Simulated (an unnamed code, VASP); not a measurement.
# CaS (Oldhamite) in two plane-wave programs

Wanted: the spread between two codes on one cell, functional and k mesh. The cell is taken from a series of runs on this material, whose earlier steps may have relaxed, scaled, displaced or heated it; both programs get it as it stands.

Method: plane waves, with VASP 6.6.1 beside it; BLYP, in the unnamed code.

## Step 1: The structure

The structure is cubic, space group Fm-3m (No. 225). Conventional cell: a = 5.690 Å, b = 5.690 Å, c = 5.690 Å, α = 90.00°, β = 90.00°, γ = 90.00°. Nearest to Ca lie 6 S at 2.85 Å. S has 6 Ca at 2.85 Å nearest. Farther neighbours and most contacts between anions are not listed.

## Step 2: VASP: relaxation of cell and atoms, BLYP

The relaxed volume is the usual yardstick between codes: in a stiff, nearly cubic crystal its relative difference is about their pressure difference at one cell divided by the bulk modulus.

Lines of VASP's logs that name or quote its potential files are left out.

INCAR reads:

```
AGGAC    = 1.0          
AGGAX    = 1.0          
ALDAC    = 0.0          
ALDAX    = 1.0          
ALGO     = Normal         # electronic algorithm
EDIFF    = 1E-6           # SCF threshold, eV
EDIFFG   = -0.005         # ionic threshold
ENCUT    = 600            # plane-wave cutoff, eV
GGA      = B5             # functional
IBRION   = 2              # ionic algorithm
ISIF     = 3              # what is computed and relaxed
ISMEAR   = 0              # smearing method
LASPH    = True           # aspherical terms in the spheres
LCHARG   = False          # write CHGCAR
LREAL    = False          # projectors in reciprocal space
LWAVE    = False          # write WAVECAR
NELM     = 60             # most SCF steps
NSW      = 80             # ionic steps
PREC     = Accurate       # precision mode
SIGMA    = 0.02           # smearing width, eV
```

POSCAR reads:

```
CaS
1.0
    0.0000000000      2.8451500000      2.8451500000
    2.8451500000      0.0000000000      2.8451500000
    2.8451500000      2.8451500000      0.0000000000
Ca S
1 1
Direct
    0.0000000000      0.0000000000      0.0000000000
    0.5000000000      0.5000000000      0.5000000000
```

KPOINTS reads:

```
k-points
0
Gamma
  8 8 8
```

Potentials, in the order of the species: Ca_sv and S (PBE family, release 64).

Command:

```console
mpirun -np 1 vasp_std > vasp.out
```

Numbers of over 12 decimals in the logs are rounded to 6 here.

Output:

```text
[banner, memory and clock lines left out]
POSCAR found type information on POSCAR CaS
 POSCAR found :  2 types and       2 ions
|                                                                             |
|                                                                             |
|     You enforced a specific xc type in the INCAR file but a different       |
|     [... a line on the potential file left out ...]
|     I HOPE YOU KNOW WHAT YOU ARE DOING!                                     |
|                                                                             |

 LDA part: xc-table for (Slater(with rela. corr.)+VWN5), standard interpolation
 POSCAR, INCAR and KPOINTS ok, starting setup
 FFT: planning ... GRIDC
 FFT: planning ... GRID_SOFT
 FFT: planning ... GRID
 WAVECAR not read
 entering main loop
N       E                     dE             d eps       ncg     rms          rms(c)
DAV:   1     0.122232136515E+03    0.12223E+03   -0.85145E+03   696   0.139E+03
DAV:   2    -0.314616927524E+01   -0.12538E+03   -0.11976E+03   768   0.307E+02
DAV:   3    -0.950173065447E+01   -0.63556E+01   -0.63058E+01   916   0.643E+01
DAV:   4    -0.985838425137E+01   -0.35665E+00   -0.35624E+00  1236   0.136E+01
DAV:   5    -0.986119943462E+01   -0.28152E-02   -0.28149E-02   888   0.122E+00    0.491E+00
DAV:   6    -0.948492140747E+01    0.37628E+00   -0.10282E+00   848   0.487E+00    0.347E+00
DAV:   7    -0.947563005439E+01    0.92914E-02   -0.20707E-01  1108   0.266E+00    0.222E+00
DAV:   8    -0.948122893508E+01   -0.55989E-02   -0.29065E-02   844   0.163E+00    0.207E-01
DAV:   9    -0.948067961965E+01    0.54932E-03   -0.42973E-03   884   0.521E-01    0.108E-01
DAV:  10    -0.948086933341E+01   -0.18971E-03   -0.75402E-04  1100   0.230E-01    0.471E-02
DAV:  11    -0.948088964265E+01   -0.20309E-04   -0.60325E-05   888   0.877E-02    0.991E-03
DAV:  12    -0.948089445629E+01   -0.48136E-05   -0.10800E-05   864   0.332E-02    0.562E-03
DAV:  13    -0.948089464226E+01   -0.18596E-06   -0.78829E-07   688   0.963E-03
   1 F= -.94808946E+01 E0= -.94808946E+01  d E =-.948089E+01
       N       E                     dE             d eps       ncg     rms          rms(c)
DAV:   1    -0.984641696528E+01   -0.36552E+00   -0.10204E+01   752   0.348E+01    0.370E+00
DAV:   2    -0.958734835900E+01    0.25907E+00   -0.79847E-01   924   0.842E+00    0.190E+00
DAV:   3    -0.949668340583E+01    0.90665E-01   -0.40020E-01  1192   0.570E+00    0.683E-01
DAV:   4    -0.949951791373E+01   -0.28345E-02   -0.85059E-03   876   0.109E+00    0.441E-01
DAV:   5    -0.950266367549E+01   -0.31458E-02   -0.11356E-02  1152   0.470E-01    0.613E-02
DAV:   6    -0.950257073621E+01    0.92939E-04   -0.27628E-04  1076   0.116E-01    0.372E-02
DAV:   7    -0.950255241216E+01    0.18324E-04   -0.10417E-04  1192   0.608E-02    0.223E-02
DAV:   8    -0.950255142753E+01    0.98462E-06   -0.70634E-06   848   0.289E-02
   2 F= -.95025514E+01 E0= -.95025514E+01  d E =-.216568E-01
       N       E                     dE             d eps       ncg     rms          rms(c)
DAV:   1    -0.951593910140E+01   -0.13387E-01   -0.34661E-01   756   0.622E+00    0.754E-01
DAV:   2    -0.950622782030E+01    0.97113E-02   -0.26093E-02   804   0.163E+00    0.329E-01
DAV:   3    -0.950341668620E+01    0.28111E-02   -0.11466E-02  1228   0.976E-01    0.144E-01
DAV:   4    -0.950352469279E+01   -0.10801E-03   -0.24948E-04   900   0.171E-01    0.849E-02
DAV:   5    -0.950363277196E+01   -0.10808E-03   -0.42583E-04  1128   0.683E-02    0.180E-02
DAV:   6    -0.950362754455E+01    0.52274E-05   -0.66779E-06   840   0.224E-02    0.122E-02
DAV:   7    -0.950362384616E+01    0.36984E-05   -0.10486E-05  1092   0.171E-02    0.568E-03
DAV:   8    -0.950362385226E+01   -0.61009E-08   -0.44085E-07   524   0.513E-03
   3 F= -.95036239E+01 E0= -.95036239E+01  d E =-.227292E-01
[... lines that VASP prints between these steps are left out, but for these:]
 reached required accuracy - stopping structural energy minimisation
```

OUTCAR, selected parts (step 2):

```text
 ion  position               nearest neighbor table
   1  0.000  0.000  0.000-   2 2.85   2 2.85   2 2.85   2 2.85   2 2.85   2 2.85
   2  0.500  0.500  0.500-   1 2.85   1 2.85   1 2.85   1 2.85   1 2.85   1 2.85

----------------------------------------------------------------------------------------

  volume of cell :      46.0623

  direct lattice vectors                    reciprocal lattice vectors
     0.000000000  2.845150000  2.845150000    -0.175737659  0.175737659  0.175737659
     2.845150000  0.000000000  2.845150000     0.175737659 -0.175737659  0.175737659
     2.845150000  2.845150000  0.000000000     0.175737659  0.175737659 -0.175737659

 Following reciprocal coordinates:
            Coordinates               Weight
  0.000000  0.000000  0.000000      1.000000
  0.125000  0.000000  0.000000      8.000000
  0.250000  0.000000  0.000000      8.000000
  0.375000  0.000000  0.000000      8.000000
  0.500000  0.000000  0.000000      4.000000
  0.125000  0.125000  0.000000      6.000000
  0.250000  0.125000  0.000000     24.000000
  0.375000  0.125000  0.000000     24.000000
  0.500000  0.125000  0.000000     24.000000
 -0.375000  0.125000  0.000000     24.000000
 -0.250000  0.125000  0.000000     24.000000
 -0.125000  0.125000  0.000000     12.000000
  0.250000  0.250000  0.000000      6.000000
  0.375000  0.250000  0.000000     24.000000
  0.500000  0.250000  0.000000     24.000000
 -0.375000  0.250000  0.000000     24.000000
 -0.250000  0.250000  0.000000     12.000000
  0.375000  0.375000  0.000000      6.000000
  0.500000  0.375000  0.000000     24.000000
 -0.375000  0.375000  0.000000     12.000000
  0.500000  0.500000  0.000000      3.000000
  0.375000  0.250000  0.125000     24.000000
  0.500000  0.250000  0.125000     48.000000
 -0.375000  0.250000  0.125000     24.000000
 [... further k-points ...]
   k-points           NKPTS =     29   k-points in BZ     NKDIM =     29   number of bands    NBANDS=     12
   number of dos      NEDOS =    301   number of ions     NIONS =      2
[...]
2     -17.8398      2.00000
      3     -17.7420      2.00000
      4     -17.7365      2.00000
      5      -7.7008      2.00000
      6       0.1023      2.00000
      7       1.5830      2.00000
      8       1.7451      2.00000
      9       7.6068      0.00000
     10       8.5838      0.00000
     11       8.7016      0.00000
     12       9.0190      0.00000

 k-point    10 :      -0.3750    0.1250    0.0000
  band No.  band energies     occupation
      1     -36.6355      2.00000
      2     -17.8343      2.00000
      3     -17.7450      2.00000
      4     -17.7325      2.00000
      5      -7.7295      2.00000
      6       0.1798      2.00000
      7       1.6512      2.00000
      8       1.7303      2.00000
      9       7.7179      0.00000
     10       8.3041      0.00000
     11       8.5434      0.00000
     12       9.0642      0.00000

 k-point    11 :      -0.2500    0.1250    0.0000
  band No.  band energies     occupation
      1     -36.6380      2.00000
      2     -17.8020      2.00000
      3     -17.7422      2.00000
      4     -17.7269      2.00000
      5      -7.9190      2.00000
      6       0.7234      2.00000
      7       1.9272      2.00000
      8       1.9588      2.00000
      9       7.2488      0.00000
     10       7.6738      0.00000
     11       8.1856      0.00000
     12       8.3486      0.00000

 k-point    12 :      -0.1250    0.1250    0.0000
  band No.  band energies     occupation
      1     -36.6410      2.00000
      2     -17.7631      2.00000
      3     -17.7333      2.00000
      4     -17.7231      2.00000
      5      -8.1444      2.00000
      6       1.5120      2.00000
      7       2.2635      2.00000
      8       2.3692      2.00000
      9       7.0366      0.00000
     10       7.2046      0.00000
     11       7.4607      0.00000
     12       7.6407      0.00000

 [... further k-points ...]

------------------------ aborting loop because EDIFF is reached ----------------------------------------

  FORCE on cell =-STRESS in cart. coord.  units (eV):
  Direction    XX          YY          ZZ          XY          YZ          ZX
  --------------------------------------------------------------------------------------
  augment    10.11007    10.11007    10.11007    -0.00000    -0.00000    -0.00000
  -------------------------------------------------------------------------------------
  Total       -0.0002563     -0.0002563     -0.0002563      0.0000000      0.0000000     -0.0000000
  in kB       -0.0084637     -0.0084637     -0.0084637      0.0000000      0.0000000     -0.0000000
  external PRESSURE =      -0.0084637 kB  Pullay stress =       0.0000000 kB

 VOLUME and BASIS-vectors are now :
 -----------------------------------------------------------------------------
  energy-cutoff  :      600.00
  volume of cell :       48.52
      direct lattice vectors                 reciprocal lattice vectors
    -0.000000000  2.894818188  2.894818188    -0.172722419  0.172722419  0.172722419
     2.894818188  0.000000000  2.894818188     0.172722419 -0.172722419  0.172722419
     2.894818188  2.894818188 -0.000000000     0.172722419  0.172722419 -0.172722419

 POSITION                                       TOTAL-FORCE (eV/Angst)
 -----------------------------------------------------------------------------------
      0.00000      0.00000      0.00000         0.000000     -0.000000     -0.000000
      2.89482      2.89482      2.89482        -0.000000      0.000000      0.000000
 -----------------------------------------------------------------------------------
    total drift:                                0.000000     -0.000000     -0.000000

  FREE ENERGIE OF THE ION-ELECTRON SYSTEM (eV)
  ---------------------------------------------------
  free  energy   TOTEN  =        -9.5036238523 eV

  energy  without entropy=       -9.5036238523  energy(sigma->0) =       -9.50362385

 reached required accuracy - stopping structural energy minimisation

[... 12 further parts left out ...]
```

## Step 3: unnamed code: relaxation of cell and atoms, BLYP

The unnamed code runs on its default PAW (the set named soft_2) files.

The same cell, functional (in two slightly different forms), mesh and smearing now go to the unnamed code, which takes its cutoff from its data sets.

input.yaml reads:

```yaml
crystal:
  lattice:
    - [0.0, 2.84515, 2.84515]
    - [2.84515, 0.0, 2.84515]
    - [2.84515, 2.84515, 0.0]
  atoms:
    - { symbol: Ca, position: [0.0, 0.0, 0.0] }
    - { symbol: S, position: [0.5, 0.5, 0.5] }
kpoints:
  mp_grid: { grid: [8, 8, 8] }
hamiltonian:
  xc: blyp
scf:
  occupations: { method: gaussian, width: 0.02 }
output:
  forces: true
  stress: true
  eigenvalues: true
relax:
  adjacent_minimum: "off"
  f_tol: 0.005
  max_steps: 60
  cell: { stress_tol: 0.03 }
```

Command:

```console
dft run input.yaml --threads 4 --pin off --max-ram 8192MiB --backend cpu --events-out ev --progress --plain --runs-dir out
```

Output:

```text
Engine: dft, x86_64-unknown-linux-gnu
Pseudopotentials: kind: paw
Pseudopotential: Ca, paw, valence charge 10, recommended cutoff 420 eV (normal), Ca.paw
Pseudopotential: S, paw, valence charge 6, recommended cutoff 420 eV (normal), S.paw
Functional definition: BLYP
  parameter beta = 0.0042
  parameter a = 0.04918
  parameter b = 0.132
  parameter c = 0.2533
  parameter d = 0.349
  exchange = b88_x(beta = beta)
  correlation = lyp_c(a = a, b = b, c = c, d = d)
Crystal: 2 atoms, lattice volume = 46.062 Å³
Basis set: ecut = 420 eV, 893 PW (Γ), exchange–correlation on 54×54×54 points (8 copies of the dense FFT grid, shifted against one another)
Bands: 12, of which v1, the nominal top of the filled ones, is band 8 counted from 1 (7 counted from 0)
Symmetry: 48 space group operations
Space group: Fm-3m (ITA 225), of the structure as read, at distance tolerance 3.6e-5 Å
k-points: 29 of 512
Non-local potential: Ca, projectors of the file, l = 0: 3, l = 1: 2, l = 2: 2
Non-local potential: S, projectors of the file, l = 0: 2, l = 1: 2, l = 2: 2
PAW form: soft (Blöchl's): semilocal exchange-correlation on the pseudo side does not see the compensation charge
PAW frozen core: Ca, regenerated for the run's functional, and the local potential with it (the file was generated under x = pbe(κ = 0.804, μ = 0.219515), c = pbe(β = 0.066725))
PAW frozen core: S, regenerated for the run's functional, and the local potential with it (the file was generated under x = pbe(κ = 0.804, μ = 0.219515), c = pbe(β = 0.066725))
PAW one-centre angular grid: Ca, 110 points (default); XC on 64 Gauss nodes
PAW one-centre angular grid: S, 110 points (default); XC on 64 Gauss nodes
Initial density: superposition of atomic densities (neutral atoms: chi_scale 0, normalization atom), corrected by the library's trained network
Initial wavefunctions: pseudopotential atomic-orbital guess
Functional: x = b88, c = lyp
SCF iter   1: F=—  HF=-2733.844731 eV  |F-HF|=—  |Δ(HF+E_count)|=         —  Δρ=7.16e-3  dr2=3.34e-2  ethr=1.77e-3  ⟨swp⟩=7.5  Hψ=2514  notcnv=0
preconditioner: auto → none  [insulator: Δε(μ)=2.587 eV  Ē_g=16.380 eV  σ=0.020 eV  W_gap=1.00  n_scr=14 (ndim 8)  ℏωp=20.5 eV  f_vac=0.000  D(μ)=0.00/eV (n_scr^D=0)  ε∞_Penn≈2.6]
SCF iter   2: F=—  HF=-2733.835480 eV  |F-HF|=—  |Δ(HF+E_count)|=   9.25e-3  Δρ=2.20e-3  dr2=3.36e-3  ethr=2.09e-4  ⟨swp⟩=2.0  Hψ=801  notcnv=0
SCF iter   3: F=—  HF=-2733.834425 eV  |F-HF|=—  |Δ(HF+E_count)|=   1.06e-3  Δρ=7.63e-4  dr2=1.56e-4  ethr=2.10e-5  ⟨swp⟩=2.4  Hψ=608  notcnv=0
SCF iter   4: F=—  HF=-2733.834477 eV  |F-HF|=—  |Δ(HF+E_count)|=   5.26e-5  Δρ=2.27e-4  dr2=1.13e-5  ethr=9.77e-7  ⟨swp⟩=2.1  Hψ=656  notcnv=0
SCF iter   5: F=—  HF=-2733.834525 eV  |F-HF|=—  |Δ(HF+E_count)|=   4.72e-5  Δρ=4.31e-5  dr2=1.01e-6  ethr=7.07e-8  ⟨swp⟩=2.2  Hψ=550  notcnv=0
SCF iter   6: F=-2733.834524 eV  HF=-2733.834524 eV  |F-HF|=2.74e-9  |Δ(HF+E_count)|=   3.61e-7  Δρ=3.14e-6  dr2=3.80e-9  ethr=6.25e-10  ⟨swp⟩=5.8  Hψ=1750  notcnv=0
SCF 1 converged in 6 iterations: F = -2733.834524 eV  dr2 = 3.80e-9
  greatest PAW one-centre occupation: 0.996 electrons in one spin orbital (limit 2), on the Ca atom at site 0 (counted from 0), in its partial waves of l = 0
relax step   1: F+E_penalty+E_count = -2733.83452429 eV  Δ(F+E_penalty+E_count) = +0.000e0 eV  max|allowed force component| = 4.174e-30 eV/Å  Δτ_max = 0.0000 Å  P = +2.896 GPa  Ω = 46.062 Å³  (6 SCF iters, dr2 threshold 1.00e-7 eV, accepted)
[...]
relax step   2: F+E_penalty+E_count = -2733.84902807 eV  Δ(F+E_penalty+E_count) = -1.450e-2 eV  max|allowed force component| = 1.791e-30 eV/Å  Δτ_max = 0.0000 Å  P = -1.324 GPa  Ω = 49.664 Å³  energy of the carried Pulay correction = -1.470e-4 eV  (5 SCF iters, dr2 threshold 2.00e-7 eV, accepted)
[...]
relax step   3: F+E_penalty+E_count = -2733.85447292 eV  Δ(F+E_penalty+E_count) = -5.445e-3 eV  max|allowed force component| = 2.054e-30 eV/Å  Δτ_max = 0.0000 Å  P = -0.105 GPa  Ω = 48.475 Å³  energy of the carried Pulay correction = -9.973e-5 eV  (5 SCF iters, dr2 threshold 2.00e-7 eV, accepted)
[...]
relax step   4: F+E_penalty+E_count = -2733.85450826 eV  Δ(F+E_penalty+E_count) = -3.535e-5 eV  max|allowed force component| = 2.457e-30 eV/Å  Δτ_max = 0.0000 Å  P = +0.004 GPa  Ω = 48.376 Å³  energy of the carried Pulay correction = -9.572e-5 eV  (4 SCF iters, dr2 threshold 2.74e-8 eV, accepted)
[...]
relax step   5: F+E_penalty+E_count = -2733.85460925 eV  Δ(F+E_penalty+E_count) = -1.010e-4 eV  max|allowed force component| = 1.364e-30 eV/Å  Δτ_max = 0.0000 Å  P = +0.005 GPa  Ω = 48.376 Å³  stress off target by 5.01e-3 GPa  SCF on the basis re-selected at this cell (its energy is not comparable with the rows above)  (6 SCF iters)
basis re-selected at this cell: Δ(F+E_penalty+E_count) = -1.010e-4 eV, ΔP = +0.001 GPa vs the last step (what re-selecting the basis moved, of the pressure what is left beyond the Pulay correction that the steps carried, after the strain that the cell walked since its last selection, with what the two solves' SCF thresholds leave and, on support functions, any second-order correction that the steps lacked; it is no measure of the basis error at this ecutwfc). The dense FFT grid was sized anew with the basis: this SCF ran on 30×30×30 points, the steps before it on 27×27×27, so part of this shift can come from that change (see relax.cell in the input reference). [rest of the remark cut]
SCF converged after 6 iterations
Free energy (F): -2733.854609 eV
Harris-Foulkes:  -2733.854609 eV  (|F-HF|=3.64e-12)
Internal energy: -2733.854609 eV  (E = F + TS)
E sigma→0 (E₀):  -2733.854609 eV
Fermi energy:    7.148710 eV
--- Per-component energies (eV) ---
  E_band       = -137.602006
  E_kinetic    = 386.576849
  E_local      = -847.567873  (includes V_loc(G=0)·N_el)
  E_nonlocal   = 93.122250
  E_hartree    = 278.380981
  E_xc         = -233.608867
  E_vxc        = -256.397605  (∫ρ·V_xc dr)
  E_paw        = -1471.843024  (= ΣΔE_a)
  E_vpaw       = -70.097580  (= ΣTr[D̂ρ^β])
  E_aug_tail   = -0.000004  (compensation charges beyond the density's cutoff)
  E_ewald      = -938.950470
  E_core_change = 0.035547  (= ΣΔE_core)
  E_smearing   = -0.000000  (= −TS)
  E_closure    = 0.000000  (closes the sum)
  Σ components = -2733.854609   (vs F -2733.854609, Δ=0.00e0)
--- Forces (eV/Å), atoms counted from 1 ---
  atom   1  Ca    -0.00000000     0.00000000     0.00000000
  atom   2  S      0.00000000     0.00000000    -0.00000000
  max |Σ_I F_I| component: 2.53e-30 eV/Å
--- Stress (GPa, compression-positive) ---
        0.005012      -0.000000      -0.000000
       -0.000000       0.005012      -0.000000
       -0.000000      -0.000000       0.005012
  P = ⅓ Tr σ = 0.0050 GPa (0.050 kbar)
--- Band table (eV; the first three rows and the last of 29) ---
  k-point 0: bands = [... 4 lower, -5.2814, 5.8768, 5.8768, 5.8768, 9.9238, 9.9903, 9.9903, 9.9903]
  k-point 1: bands = [... 4 lower, -5.1886, 5.2688, 5.6729, 5.6729, 10.0008, 10.1955, 10.1955, 10.6596]
  k-point 2: bands = [... 4 lower, -4.9540, 4.1912, 5.2668, 5.2668, 10.1693, 10.7150, 10.7150, 11.7884]
  k-point 28: bands = [... 4 lower, -4.6355, 4.2467, 4.2467, 4.4402, 10.6276, 10.6276, 11.6387, 11.9335]
--- Relaxed structure (4 steps of the walk, 4 accepted, 1 SCFs on fresh bases) ---
  F+E_penalty+E_count = -2733.85460925 eV   max|allowed force component| = 1.364e-30 eV/Å   (the final SCF, on the basis selected at the relaxed cell)
  cell:  # Å, volume = 48.3755 Å³
    - [0, 2.892002, 2.892002]
    - [2.892002, 0, 2.892002]
    - [2.892002, 2.892002, 0]
  atoms:
    - { symbol: Ca, position: [0, 0, 0] }
    - { symbol: S, position: [0.5, 0.5, 0.5] }
```

It took 1.5 s on 4 threads of Intel Xeon Platinum 8488C (Sapphire Rapids), shared host; peak memory 0.39 GiB.

## Step 4: Side by side

Known differences besides the potentials themselves: the cutoff is 420 eV in the unnamed code and 600 eV in VASP; the unnamed code makes its cores anew for this functional, VASP keeps those of its PBE data sets; VASP's log shows a relativistic correction to its local exchange, the unnamed code's none; the unnamed code adds a Pulay correction to the stress that steers its cell, VASP none. Total energies have different zeros and are not compared.

The two programs side by side:

```
                                         quantity  unnamed  VASP  difference
                                      volume (Å³)   48.38  48.52     -0.29 %
edge a after relaxation, in the typed setting (Å)   4.090  4.094     -0.10 %
```

## Step 5: What came out

- difference in volume (relaxation of cell and atoms, BLYP): -0.29 %

What this shows: The difference in volume is -0.29 % (relaxation of cell and atoms, BLYP), within the 1.2 % picked in this series as the mark of a large difference, as far as the stopping tolerances let one tell. How closely two codes agree says nothing of how well the functional describes the real material.

[Lines on the potential files, build, host, timing and source positions are cut from VASP's logs without a mark.]

[Logs are printed without paths, hosts, clocks, repeated set-up lines and the standing remarks that a program may print on its own settings, such as how far it seeks lower states.]

[Hosts, paths, dates, database ids (printed as entryN), source tags and the programs' standing remarks are cut or masked in the printed files.]

[VASP runs that did not converge can be left out without a line of their own.]
